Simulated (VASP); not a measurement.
# VPt (P4/mmm) in VASP: electric field gradients with LDA

Aim: the electric field gradients of VPt with LDA.

All numbers are computed with VASP 6.6.1; they aren't measurements. Logs are shortened: lines on timing, memory, paths and dates and some standing lists are left out, and cuts for length are marked.

### 1 The cell of the first run

Symmetry: P4/mmm, No. 123, tetragonal system. The conventional cell has a = 2.694 Å, b = 2.694 Å, c = 3.880 Å, α = 90.00°, β = 90.00°, γ = 90.00°. Within 3.6 Å of V (site symmetry 4/mmm) lie 4 V at 2.69 Å and 8 Pt at 2.72 Å. Pt (site symmetry 4/mmm) has 4 Pt at 2.69 Å and 8 V at 2.72 Å within 3.6 Å.

### 2 Electric field gradients, LDA, collinear spin, ferromagnetic start

File INCAR:

```
PREC     = Accurate       # precision mode
ENCUT    = 520            # plane-wave cutoff, eV
EDIFF    = 1E-8           # SCF threshold, eV
ISMEAR   = -1             # smearing method
SIGMA    = 0.05           # smearing width, eV
LREAL    = F              # projectors in reciprocal space
LASPH    = T              # aspherical terms in the spheres
NELM     = 150            # most SCF steps
ALGO     = Normal         # electronic algorithm
ISIF     = 2              # what is computed and relaxed
LWAVE    = F              # write WAVECAR
LCHARG   = F              # write CHGCAR
ISPIN    = 2              # spin polarisation
MAGMOM   = 1.5 0          # initial moments
LORBIT   = 11             # projections on sites
LMAXMIX  = 4              # l up to which the mixer works
GGA      = CA             # functional
LEFG     = T            
NBANDS   = 22             # bands
```

File KPOINTS:

```
regular mesh
0
Gamma
  13 13 9
```

File POSCAR:

```
VPt
1.0
    2.6940768363      0.0000000000      0.0000000000
    0.0000000000      2.6940768363      0.0000000000
    0.0000000000      0.0000000000      3.8800000000
V Pt
1 1
Direct
    0.5000000000      0.5000000000      0.5000000000
    0.0000000000      0.0000000000      0.0000000000
```

Potentials or basis: VASP PAW LDA potentials, release 64 (V_sv, Pt).

On the command line:

```sh
$ cat potpaw_LDA.64/V_sv/POTCAR potpaw_LDA.64/Pt/POTCAR > POTCAR
$ mpirun -np 1 vasp_std > vasp.out
```

OUTCAR:

```text
PREC = Accurate
   ENCUT = 520
   EDIFF = 1E-8
   ISMEAR = -1
   LREAL = F
   LASPH = T
   NELM = 150
   ISIF = 2
   ISPIN = 2
   LORBIT = 11
   GGA = CA

 ion  position               nearest neighbor table
   1  0.500  0.500  0.500-   2 2.72   2 2.72   2 2.72   2 2.72   2 2.72   2 2.72   2 2.72   2 2.72

   2  0.000  0.000  0.000-   1 2.72   1 2.72   1 2.72   1 2.72   1 2.72   1 2.72   1 2.72   1 2.72

  LATTYP: Found a simple tetragonal cell.
 ALAT       =     2.6940768363
 C/A-ratio  =     1.4401964887

  Lattice vectors:

 A1 = (   2.6940768363,   0.0000000000,   0.0000000000)
 A2 = (   0.0000000000,   2.6940768363,   0.0000000000)
 A3 = (   0.0000000000,   0.0000000000,   3.8800000000)

Analysis of symmetry for initial positions (statically):
=====================================================================
 Subroutine PRICEL returns:
 Original cell was already a primitive cell.

 Routine SETGRP: Setting up the symmetry group for a
 simple tetragonal supercell.

 Subroutine GETGRP returns: Found 16 space group operations
 (whereof 16 operations were pure point group operations)
 out of a pool of 16 trial point group operations.

The static configuration has the point symmetry D_4h.

Analysis of symmetry for dynamics (positions and initial velocities):
=====================================================================
 Subroutine PRICEL returns:
 Original cell was already a primitive cell.

 Routine SETGRP: Setting up the symmetry group for a
 simple tetragonal supercell.

 Subroutine GETGRP returns: Found 16 space group operations
 (whereof 16 operations were pure point group operations)
 out of a pool of 16 trial point group operations.

The dynamic configuration has the point symmetry D_4h.

Analysis of structural, dynamic, and magnetic symmetry:
=====================================================================
 Subroutine PRICEL returns:
 Original cell was already a primitive cell.

 Routine SETGRP: Setting up the symmetry group for a
 simple tetragonal supercell.

 Subroutine GETGRP returns: Found 16 space group operations
 (whereof 16 operations were pure point group operations)
 out of a pool of 16 trial point group operations.

The overall configuration has the point symmetry D_4h.

 Subroutine INISYM returns: Found 16 space group operations
 (whereof 16 operations are pure point group operations),
 and found     1 'primitive' translations

----------------------------------------------------------------------------------------

                                     Primitive cell

  volume of cell :      28.1612

  direct lattice vectors                    reciprocal lattice vectors
     2.694076836  0.000000000  0.000000000     0.371184662  0.000000000  0.000000000
     0.000000000  2.694076836  0.000000000     0.000000000  0.371184662  0.000000000
     0.000000000  0.000000000  3.880000000     0.000000000  0.000000000  0.257731959

  length of vectors
     2.694076836  2.694076836  3.880000000     0.371184662  0.371184662  0.257731959

  position of ions in fractional coordinates (direct lattice)
     0.500000000  0.500000000  0.500000000
     0.000000000  0.000000000  0.000000000

  ion indices of the primitive-cell ions
   primitive index   ion index
                 1           1
                 2           2

----------------------------------------------------------------------------------------

 KPOINTS: regular mesh

Automatic generation of k-mesh.
 Grid dimensions read from file:
 generate k-points for:   13   13    9

 Generating k-lattice:

  Cartesian coordinates                     Fractional coordinates (reciprocal lattice)
     0.028552666  0.000000000  0.000000000     0.076923077  0.000000000  0.000000000
     0.000000000  0.028552666  0.000000000     0.000000000  0.076923077  0.000000000
     0.000000000  0.000000000  0.028636884     0.000000000  0.000000000  0.111111111

  Length of vectors
     0.028552666  0.028552666  0.028636884

  Shift w.r.t. Gamma in fractional coordinates (k-lattice)
     0.000000000  0.000000000  0.000000000

 Subroutine IBZKPT returns following result:
 ===========================================

 Found    140 irreducible k-points:

 Following reciprocal coordinates:
            Coordinates               Weight
  0.000000  0.000000  0.000000      1.000000
  0.076923  0.000000  0.000000      4.000000
  0.153846  0.000000  0.000000      4.000000
  0.230769  0.000000  0.000000      4.000000
  0.307692  0.000000  0.000000      4.000000
  0.384615  0.000000  0.000000      4.000000
[... 16 lines left out ...]
  0.307692  0.307692  0.000000      4.000000
  0.384615  0.307692  0.000000      8.000000
 [... further k-points ...]
   k-points           NKPTS =    140   k-points in BZ     NKDIM =    140   number of bands    NBANDS=     22
   number of dos      NEDOS =    301   number of ions     NIONS =      2
   total plane-waves  NPLWV =  12000
   dimension x,y,z NGX =    20 NGY =   20 NGZ =   30
   dimension x,y,z NGXF=    40 NGYF=   40 NGZF=   60
   ions per type =               1   1
   NGX,Y,Z   is equivalent  to a cutoff of  12.34, 12.34, 12.85 a.u.
   NGXF,Y,Z  is equivalent  to a cutoff of  24.68, 24.68, 25.71 a.u.
 SYSTEM =  unknown system
   PREC   = accura    normal or accurate (medium, high low for compatibility)
   ISTART =      0    job   : 0-new  1-cont  2-samecut
   ICHARG =      2    charge: 1-file 2-atom 10-const
   ISPIN  =      2    spin polarized calculation?
   LNONCOLLINEAR =      F non collinear calculations
   LSORBIT =      F    spin-orbit coupling
   LASPH  =      T    aspherical Exc in radial PAW
   ENCUT  =  520.0 eV  38.22 Ry    6.18 a.u.   5.01  5.01  7.21*2*pi/ulx,y,z
   NELM   =    150;   NELMIN=  2; NELMDL= -5     # of ELM steps
   EDIFF  = 0.1E-07   stopping-criterion for ELM
   LREAL  =      F    real-space projection
   EDIFFG = 0.1E-06   stopping-criterion for IOM
   NSW    =      0    number of steps for IOM
   IBRION =     -1    ionic relax: 0-MD 1-quasi-New 2-CG
   NFREE  =      0    steps in history (QN), initial steepest desc. (CG)
   ISIF   =      2    stress and relaxation
   ISYM   =      2    0-nonsym 1-usesym 2-fastsym
   POTIM  = 0.5000    time-step for ionic-motion
   TEBEG  =    0.0;   TEEND  =   0.0 temperature during run
   PSTRESS=    0.0 pullay stress
   NELECT =      23.0000    total number of electrons
   NUPDOWN=      -1.0000    fix difference up-down
   EMIN   =  10.00;   EMAX   =-10.00  energy-range for DOS
   EFERMI =   0.00;   METHOD = LEGACY
   ISMEAR =    -1;   SIGMA  =   0.05  broadening in eV -4-tet -1-fermi 0-gaus
   EFERMI_NEDOS =   21; number of points for ismear=-14 and -15
   IALGO  =     38    algorithm
   IMIX   =      4    mixing-type and parameters
     AMIX     =   0.40;   BMIX     =  1.00
     AMIX_MAG =   1.60;   BMIX_MAG =  1.00
  volume/ion in A,a.u.               =      14.08        95.02
  Fermi-wavevector in a.u.,A,eV,Ry     =   1.530266  2.891783 31.860947  2.341714
  Thomas-Fermi vector in A             =   2.637773
   LORBIT       =     11    0 simple, 1 ext, 2 COOP (PROOUT), +10 PAW based schemes
   GGA     = CA    functional components
   LHFCALC =     F    Hartree Fock is set to
   AEXX    =    0.0000 exact exchange contribution
   IVDW    =     0    specifies the selected vdW correction
   LEPSILON=     F    determine dielectric tensor
   LRPA    =     F    only Hartree local field effects (RPA)
 spin polarized calculation
  energy-cutoff  :      520.00
  volume of cell :       28.16
 maximum number of plane-waves:       770
   NGX = 11   NGY = 11   NGZ = 15

 number of electron      22.9999991 magnetization       0.0001455

 number of electron      22.9999991 magnetization      -0.0000007

 Free energy of the ion-electron system (eV)
  ---------------------------------------------------
  ext. energy  EPLUGINS =         0.00000000
  ---------------------------------------------------
  free energy    TOTEN  =       -18.57740011 eV

  energy without entropy =      -18.56879182  energy(sigma->0) =      -18.57309596

 E-fermi :  11.1285     XC(G=0): -13.5549

 val. band max:       11.1274283303   @ k =   0.4615   0.2308   0.1111
 cond. band min:      11.1330658709   @ k =   0.0769   0.0000   0.4444
 fundamental gap:      0.0056375406
 Fermi energy:        11.1285190482

 spin component 1

 k-point     1 :       0.0000    0.0000    0.0000
  band No.  band energies     occupation
      1     -52.5679      1.00000
      2     -26.9667      1.00000
      3     -26.5089      1.00000
      4     -26.5089      1.00000
      5       1.6512      1.00000
      6       4.5238      1.00000
[... 14 lines left out ...]
     21      31.6356      0.00000
     22      32.1564      0.00000
[... 552 lines left out ...]
  band No.  band energies     occupation
      1     -52.4784      1.00000
      2     -26.8939      1.00000
      3     -26.8691      1.00000
      4     -26.7714      1.00000
      5       4.8329      1.00000
      6       5.7243      1.00000
[... 14 lines left out ...]
     21      25.6180      0.00000
     22      26.7194      0.00000

 [... further k-points ...]

 spin component 2

 k-point     1 :       0.0000    0.0000    0.0000
  band No.  band energies     occupation
      1     -52.5679      1.00000
      2     -26.9667      1.00000
      3     -26.5089      1.00000
      4     -26.5089      1.00000
      5       1.6512      1.00000
      6       4.5238      1.00000
[... 14 lines left out ...]
     21      31.6356      0.00000
     22      32.1564      0.00000
[... 552 lines left out ...]
  band No.  band energies     occupation
      1     -52.4784      1.00000
      2     -26.8939      1.00000
      3     -26.8691      1.00000
      4     -26.7714      1.00000
      5       4.8329      1.00000
      6       5.7243      1.00000
[... 14 lines left out ...]
     21      25.6180      0.00000
     22      26.7194      0.00000

 [... further k-points ...]
[... 5 lines left out ...]
  --------------------------------------------------------------------------------------
  -------------------------------------------------------------------------------------
  Total       -1.9643091     -1.9643091     -1.7136768      0.0000000      0.0000000      0.0000000
  in kB     -111.7554530   -111.7554530    -97.4962273      0.0000000      0.0000000      0.0000000
  external PRESSURE =    -107.0023778 kB  Pullay stress =       0.0000000 kB

 VOLUME and BASIS-vectors are now :
 -----------------------------------------------------------------------------
  energy-cutoff  :      520.00
  volume of cell :       28.16
      direct lattice vectors                 reciprocal lattice vectors
     2.694076836  0.000000000  0.000000000     0.371184662  0.000000000  0.000000000
     0.000000000  2.694076836  0.000000000     0.000000000  0.371184662  0.000000000
     0.000000000  0.000000000  3.880000000     0.000000000  0.000000000  0.257731959

 POSITION                                       TOTAL-FORCE (eV/Angst)
 -----------------------------------------------------------------------------------
      1.34704      1.34704      1.94000         0.000000      0.000000      0.000000
      0.00000      0.00000      0.00000         0.000000      0.000000      0.000000
 -----------------------------------------------------------------------------------
    total drift:                               -0.000000      0.000000      0.000000

  FREE ENERGIE OF THE ION-ELECTRON SYSTEM (eV)
  ---------------------------------------------------
  free  energy   TOTEN  =       -18.5774001079 eV

  energy  without entropy=      -18.5687918213  energy(sigma->0) =      -18.57309596

 Electric field gradients (V/A^2)
---------------------------------------------------------------------
 ion       V_xx      V_yy      V_zz      V_xy      V_xz      V_yz
---------------------------------------------------------------------
   1      -6.971    -6.971    13.942     0.000     0.000    -0.000
   2      14.830    14.830   -29.659     0.000     0.000    -0.000
---------------------------------------------------------------------

 Electric field gradients after diagonalization (V/A^2)
 (convention: |V_zz| > |V_xx| > |V_yy|)
----------------------------------------------------------------------
 ion       V_xx      V_yy      V_zz     asymmetry (V_yy - V_xx)/ V_zz
----------------------------------------------------------------------
   1      -6.971    -6.971    13.942       0.000
   2      14.830    14.830   -29.659       0.000
----------------------------------------------------------------------

           NMR quadrupolar parameters

 Cq : quadrupolar parameter    Cq=e*Q*V_zz/h
 eta: asymmetry parameters     (V_yy - V_xx)/ V_zz
 Q  : nuclear electric quadrupole moment in mb (millibarn)
----------------------------------------------------------------------
 ion       Cq(MHz)       eta       Q (mb)
----------------------------------------------------------------------
   1       0.034       0.000       1.000
   2      -0.072       0.000       1.000
----------------------------------------------------------------------

 total charge

# of ion       s       p       d       tot
------------------------------------------
    1        2.288   6.209   3.029  11.526
    2        0.769   0.784   7.988   9.541
--------------------------------------------------
tot          3.057   6.992  11.018  21.067

 magnetization (x)

# of ion       s       p       d       tot
------------------------------------------
    1       -0.000  -0.000  -0.000  -0.000
    2       -0.000   0.000   0.000   0.000
--------------------------------------------------
tot         -0.000   0.000  -0.000  -0.000
```

Run time: 60 s. Hardware: 1 thread of Intel Xeon 6975P-C (Granite Rapids), shared host; peak memory 0.23 GiB.

What came out:

| Property | Result |
| --- | --- |
| Free energy | -18.5774 eV |
| Pressure | -10.7 GPa |
| Net moment | 0.00 μB per cell |
| Largest electric field gradient by atom | V +13.9; Pt -29.7 V/Å² |
| Valence electrons inside the program's atomic spheres | V 11.53; Pt 9.54 |

Levels at points of the mesh, in eV from the Fermi level:
Spin up:
```tsv
k point	band 8	band 9	band 10	band 11	band 12	band 13	band 14	band 15	band 16	band 17
(0.00, 0.00, 0.00)	-2.99	-2.99	-1.28	-1.18	0.11	2.01	2.15	2.15	2.20	10.50
```
Spin down:
```csv
k point,band 10,band 11,band 12,band 13,band 14,band 15
"(0.00, 0.00, 0.00)",-1.28,-1.18,0.11,2.01,2.15,2.15
```

Electric field gradients, principal values (V/Å²):
```csv
atom,least,middle,greatest (by size)
1 V,-6.971,-6.971,13.942
2 Pt,14.830,14.830,-29.659
```

Caveat: the cell stands under tension; the moments typed at the start vanished in this run; without QUAD_EFG the Cq values of the log hold for a quadrupole moment of 1 mb, not for the nuclei; spin-orbit coupling is left out, which moves the levels of the heavy elements.
